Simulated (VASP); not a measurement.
# H4BrN (P1) in VASP: single point with PBEsol+D3(BJ)

Aim: the single point of H4BrN with PBEsol+D3(BJ).

Everything below comes from runs of VASP 6.6.1. Logs are shortened: lines on timing, memory, paths and dates and some standing lists are left out, and cuts for length are marked.

## (1) The cell of the first run

The typed cell holds 6 atoms: a = 4.000 Å, b = 4.000 Å, c = 4.000 Å, α = 90.00°, β = 90.00°, γ = 90.00°.

## (2) Single point, PBEsol+D3(BJ)

The input, INCAR:

```
SYSTEM = H4BrN
PREC = Accurate ; ENCUT = 520
EDIFF = 1E-6 ; ISMEAR = 0
SIGMA = 0.01 ; LREAL = .False.
LASPH = .True. ; NELM = 120
ALGO = Normal ; ISIF = 2
LWAVE = .False. ; LCHARG = .False.
GGA = PS ; IVDW = 12
NBANDS = 17 ; GGA_COMPAT = .False.
```

The input, KPOINTS:

```
regular mesh
0
Gamma
  2 2 2
  0 0 0
```

The input, POSCAR:

```
H4BrN
1.0
    4.0000000000      0.0000000000      0.0000000000
    0.0000000000      4.0000000000      0.0000000000
    0.0000000000      0.0000000000      4.0000000000
H Br N
4 1 1
Direct
    0.1406462500      0.1456087500      0.1825275000
    0.1596635000      0.8280980000      0.8808725000
    0.8295465000      0.8685337500      0.1401120000
    0.8636072500      0.1507152500      0.8438977500
    0.4980300000      0.4992542500      0.4980600000
    0.0117085000      0.0047615000      0.0076550000
```

Potentials or basis: VASP PAW PBE potentials, release 64 (H, Br, N).

Launch:

```bash
$ cat potpaw_PBE.64/H/POTCAR potpaw_PBE.64/Br/POTCAR potpaw_PBE.64/N/POTCAR > POTCAR
$ mpirun -np 1 vasp_std > vasp.out
```

OUTCAR:

```text
SYSTEM = H4BrN
   PREC = Accurate
   ENCUT = 520
   EDIFF = 1E-6
   ISMEAR = 0
   LREAL = .False.
   LASPH = .True.
   NELM = 120
   ISIF = 2
   GGA = PS
   IVDW = 12
 IVDW          = 12

 ion  position               nearest neighbor table
   1  0.141  0.146  0.183-   6 1.04
   2  0.160  0.828  0.881-   6 1.05
   3  0.830  0.869  0.140-   6 1.05
   4  0.864  0.151  0.844-   6 1.06
   5  0.498  0.499  0.498-
   6  0.012  0.005  0.008-   1 1.04   2 1.05   3 1.05   4 1.06

  LATTYP: Found a simple cubic cell.
 ALAT       =     4.0000000000

  Lattice vectors:

 A1 = (   4.0000000000,   0.0000000000,   0.0000000000)
 A2 = (   0.0000000000,   4.0000000000,   0.0000000000)
 A3 = (   0.0000000000,   0.0000000000,   4.0000000000)

Analysis of symmetry for initial positions (statically):
=====================================================================
 Subroutine PRICEL returns:
 Original cell was already a primitive cell.

 Routine SETGRP: Setting up the symmetry group for a
 simple cubic supercell.

 Subroutine GETGRP returns: Found  1 space group operations
 (whereof  1 operations were pure point group operations)
 out of a pool of 48 trial point group operations.

The static configuration has the point symmetry C_1 .

Analysis of symmetry for dynamics (positions and initial velocities):
=====================================================================
 Subroutine PRICEL returns:
 Original cell was already a primitive cell.

 Routine SETGRP: Setting up the symmetry group for a
 simple cubic supercell.

 Subroutine GETGRP returns: Found  1 space group operations
 (whereof  1 operations were pure point group operations)
 out of a pool of 48 trial point group operations.

The dynamic configuration has the point symmetry C_1 .

 Subroutine INISYM returns: Found  1 space group operations
 (whereof  1 operations are pure point group operations),
 and found     1 'primitive' translations

----------------------------------------------------------------------------------------

                                     Primitive cell

  volume of cell :      64.0000

  direct lattice vectors                    reciprocal lattice vectors
     4.000000000  0.000000000  0.000000000     0.250000000  0.000000000  0.000000000
     0.000000000  4.000000000  0.000000000     0.000000000  0.250000000  0.000000000
     0.000000000  0.000000000  4.000000000     0.000000000  0.000000000  0.250000000

  length of vectors
     4.000000000  4.000000000  4.000000000     0.250000000  0.250000000  0.250000000

  position of ions in fractional coordinates (direct lattice)
     0.140646250  0.145608750  0.182527500
     0.159663500  0.828098000  0.880872500
     0.829546500  0.868533750  0.140112000
     0.863607250  0.150715250  0.843897750
     0.498030000  0.499254250  0.498060000
     0.011708500  0.004761500  0.007655000

  ion indices of the primitive-cell ions
   primitive index   ion index
                 1           1
                 2           2
                 3           3
                 4           4
                 5           5
                 6           6

----------------------------------------------------------------------------------------

 KPOINTS: regular mesh

Automatic generation of k-mesh.
 Grid dimensions read from file:
 generate k-points for:    2    2    2

 Generating k-lattice:

  Cartesian coordinates                     Fractional coordinates (reciprocal lattice)
     0.125000000  0.000000000  0.000000000     0.500000000  0.000000000  0.000000000
     0.000000000  0.125000000  0.000000000     0.000000000  0.500000000  0.000000000
     0.000000000  0.000000000  0.125000000     0.000000000  0.000000000  0.500000000

  Length of vectors
     0.125000000  0.125000000  0.125000000

  Shift w.r.t. Gamma in fractional coordinates (k-lattice)
     0.000000000  0.000000000  0.000000000

 Subroutine IBZKPT returns following result:
 ===========================================

 Found      8 irreducible k-points:

 Following reciprocal coordinates:
            Coordinates               Weight
  0.000000  0.000000  0.000000      1.000000
  0.500000  0.000000  0.000000      1.000000
  0.000000  0.500000  0.000000      1.000000
  0.000000  0.000000  0.500000      1.000000
  0.500000  0.500000  0.000000      1.000000
  0.000000  0.500000  0.500000      1.000000
  0.500000  0.000000  0.500000      1.000000
  0.500000  0.500000  0.500000      1.000000
   k-points           NKPTS =      8   k-points in BZ     NKDIM =      8   number of bands    NBANDS=     17
   number of dos      NEDOS =    301   number of ions     NIONS =      6
   total plane-waves  NPLWV =  27000
   dimension x,y,z NGX =    30 NGY =   30 NGZ =   30
   dimension x,y,z NGXF=    60 NGYF=   60 NGZF=   60
   ions per type =               4   1   1
   NGX,Y,Z   is equivalent  to a cutoff of  12.47, 12.47, 12.47 a.u.
   NGXF,Y,Z  is equivalent  to a cutoff of  24.94, 24.94, 24.94 a.u.
 SYSTEM =  H4BrN
   PREC   = accura    normal or accurate (medium, high low for compatibility)
   ISTART =      0    job   : 0-new  1-cont  2-samecut
   ICHARG =      2    charge: 1-file 2-atom 10-const
   ISPIN  =      1    spin polarized calculation?
   LNONCOLLINEAR =      F non collinear calculations
   LSORBIT =      F    spin-orbit coupling
   LASPH  =      T    aspherical Exc in radial PAW
   ENCUT  =  520.0 eV  38.22 Ry    6.18 a.u.   7.44  7.44  7.44*2*pi/ulx,y,z
   NELM   =    120;   NELMIN=  2; NELMDL= -5     # of ELM steps
   EDIFF  = 0.1E-05   stopping-criterion for ELM
   LREAL  =      F    real-space projection
   EDIFFG = 0.1E-04   stopping-criterion for IOM
   NSW    =      0    number of steps for IOM
   IBRION =     -1    ionic relax: 0-MD 1-quasi-New 2-CG
   NFREE  =      0    steps in history (QN), initial steepest desc. (CG)
   ISIF   =      2    stress and relaxation
   ISYM   =      2    0-nonsym 1-usesym 2-fastsym
   POTIM  = 0.5000    time-step for ionic-motion
   TEBEG  =    0.0;   TEEND  =   0.0 temperature during run
   PSTRESS=    0.0 pullay stress
   NELECT =      16.0000    total number of electrons
   NUPDOWN=      -1.0000    fix difference up-down
   EMIN   =  10.00;   EMAX   =-10.00  energy-range for DOS
   EFERMI =   0.00;   METHOD = LEGACY
   ISMEAR =     0;   SIGMA  =   0.01  broadening in eV -4-tet -1-fermi 0-gaus
   EFERMI_NEDOS =   21; number of points for ismear=-14 and -15
   IALGO  =     38    algorithm
   IMIX   =      4    mixing-type and parameters
     AMIX     =   0.40;   BMIX     =  1.00
     AMIX_MAG =   1.60;   BMIX_MAG =  1.00
  volume/ion in A,a.u.               =      10.67        71.98
  Fermi-wavevector in a.u.,A,eV,Ry     =   1.031307  1.948889 14.471090  1.063595
  Thomas-Fermi vector in A             =   2.165449
   LORBIT       =      0    0 simple, 1 ext, 2 COOP (PROOUT), +10 PAW based schemes
   GGA     = PS    functional components
   LHFCALC =     F    Hartree Fock is set to
   AEXX    =    0.0000 exact exchange contribution
   IVDW    =    12    specifies the selected vdW correction
   LEPSILON=     F    determine dielectric tensor
   LRPA    =     F    only Hartree local field effects (RPA)
 non-spin polarized calculation
 Gauss-broadening in eV      SIGMA  =   0.01
  energy-cutoff  :      520.00
  volume of cell :       64.00
 maximum number of plane-waves:      1750
 NGX is ok and might be reduce to    30
   NGX = 15   NGY = 15   NGZ = 15

 number of electron      15.9999999 magnetization

 Free energy of the ion-electron system (eV)
  ---------------------------------------------------
  ext. energy  EPLUGINS =         0.00000000
  ---------------------------------------------------
  free energy    TOTEN  =       -26.78470652 eV

  energy without entropy =      -26.78470652  energy(sigma->0) =      -26.78470652

 E-fermi :  -0.2414     XC(G=0):  -8.4135

 val. band max:       -0.3134695563   @ k =   0.0000   0.5000   0.5000
 cond. band min:       3.6136466212   @ k =   0.0000   0.0000   0.0000
 fundamental gap:      3.9271161776
 Fermi energy:        -0.2413852694

 k-point     1 :       0.0000    0.0000    0.0000
  band No.  band energies     occupation
      1     -18.4392      2.00000
      2     -12.9608      2.00000
      3      -7.9941      2.00000
      4      -7.8651      2.00000
      5      -7.3101      2.00000
      6      -0.4050      2.00000
[... 9 lines left out ...]
     16      14.0715      0.00000
     17      14.2770      0.00000

 k-point     2 :       0.5000    0.0000    0.0000
  band No.  band energies     occupation
      1     -18.3457      2.00000
      2     -13.0265      2.00000
      3      -7.9450      2.00000
      4      -7.8644      2.00000
      5      -7.2454      2.00000
      6      -2.2407      2.00000
[... 9 lines left out ...]
     16      11.4529      0.00000
     17      11.5194      0.00000

 k-point     3 :       0.0000    0.5000    0.0000
  band No.  band energies     occupation
      1     -18.3474      2.00000
      2     -13.0237      2.00000
      3      -7.9627      2.00000
      4      -7.8220      2.00000
      5      -7.2653      2.00000
      6      -2.2514      2.00000
[... 9 lines left out ...]
     16      11.3997      0.00000
     17      11.5462      0.00000

 k-point     4 :       0.0000    0.0000    0.5000
  band No.  band energies     occupation
      1     -18.3471      2.00000
      2     -13.0228      2.00000
      3      -7.9994      2.00000
      4      -7.7766      2.00000
      5      -7.2795      2.00000
      6      -2.2532      2.00000
[... 9 lines left out ...]
     16      11.3558      0.00000
     17      11.6218      0.00000

 k-point     5 :       0.5000    0.5000    0.0000
  band No.  band energies     occupation
      1     -18.2865      2.00000
      2     -12.8057      2.00000
      3      -8.2744      2.00000
      4      -8.1823      2.00000
      5      -7.3490      2.00000
      6      -1.3716      2.00000
[... 9 lines left out ...]
     16      13.4829      0.00000
     17      15.0707      0.00000

 k-point     6 :       0.0000    0.5000    0.5000
  band No.  band energies     occupation
      1     -18.2877      2.00000
      2     -12.8047      2.00000
      3      -8.3730      2.00000
      4      -7.9769      2.00000
      5      -7.4602      2.00000
      6      -1.3837      2.00000
[... 9 lines left out ...]
     16      13.6803      0.00000
     17      15.1384      0.00000

 k-point     7 :       0.5000    0.0000    0.5000
  band No.  band energies     occupation
      1     -18.2861      2.00000
      2     -12.8052      2.00000
      3      -8.3501      2.00000
      4      -8.1110      2.00000
      5      -7.3459      2.00000
      6      -1.3801      2.00000
[... 9 lines left out ...]
     16      13.5411      0.00000
     17      15.1714      0.00000

 k-point     8 :       0.5000    0.5000    0.5000
  band No.  band energies     occupation
      1     -18.2363      2.00000
      2     -12.6429      2.00000
      3      -8.2388      2.00000
      4      -8.1083      2.00000
      5      -7.5524      2.00000
      6      -1.8262      2.00000
[... 9 lines left out ...]
     16      16.7171      0.00000
     17      16.8563      0.00000

------------------------ aborting loop because EDIFF is reached ----------------------------------------

 Edisp (eV)   -0.35085

 E8    (eV) :    -0.1755

  FORCE on cell =-STRESS in cart. coord.  units (eV):
  Direction    XX          YY          ZZ          XY          YZ          ZX
  --------------------------------------------------------------------------------------
  -------------------------------------------------------------------------------------
  Total      -0.31944    -0.06537    -0.01979     0.57101    -0.00578    -0.10272
  in kB      -7.99692    -1.63637    -0.49551    14.29465    -0.14482    -2.57139
  external pressure =       -3.38 kB  Pullay stress =        0.00 kB

 VOLUME and BASIS-vectors are now :
 -----------------------------------------------------------------------------
  energy-cutoff  :      520.00
  volume of cell :       64.00
      direct lattice vectors                 reciprocal lattice vectors
     4.000000000  0.000000000  0.000000000     0.250000000  0.000000000  0.000000000
     0.000000000  4.000000000  0.000000000     0.000000000  0.250000000  0.000000000
     0.000000000  0.000000000  4.000000000     0.000000000  0.000000000  0.250000000

 POSITION                                       TOTAL-FORCE (eV/Angst)
 -----------------------------------------------------------------------------------
      0.56259      0.58244      0.73011         0.466989      0.382518     -0.039303
      0.63865      3.31239      3.52349         0.080764      0.430943     -0.081002
      3.31819      3.47413      0.56045         0.271225     -0.148194      0.153474
      3.45443      0.60286      3.37559         0.618504      0.057112      0.047979
      1.99212      1.99702      1.99224         0.038473     -0.000873      0.083642
      0.04683      0.01905      0.03062        -1.475955     -0.721506     -0.164790
 -----------------------------------------------------------------------------------
    total drift:                               -0.000592      0.000033     -0.000033

  FREE ENERGIE OF THE ION-ELECTRON SYSTEM (eV)
  ---------------------------------------------------
  free  energy   TOTEN  =       -27.1355603681 eV

  energy  without entropy=      -27.1355603681  energy(sigma->0) =      -27.13556037
```

It took 5.2 s on 1 thread of Intel Xeon 6975P-C (Granite Rapids), shared host; peak memory 0.17 GiB.

Results:

```
Free energy                : -27.1356 eV
Pressure                   : -0.3 GPa
Largest force              : 1.651 eV/Å
Band gap on the k mesh     : 3.93 eV (least direct gap 3.98 eV)
Dispersion energy per atom : -0.058 eV
```

Forces on the atoms (eV/Å):
```
H    0.467  0.383 -0.039
H    0.081  0.431 -0.081
H    0.271 -0.148  0.153
H    0.619  0.057  0.048
Br   0.038 -0.001  0.084
N   -1.476 -0.722 -0.165
```

Caveat: the k points lie up to 0.79 Å⁻¹ apart; three body term missing; the PAW data sets were made with another functional, which shifts forces and pressure a little. PBEsol gaps usually lie below the measured ones, often by a third to a half.
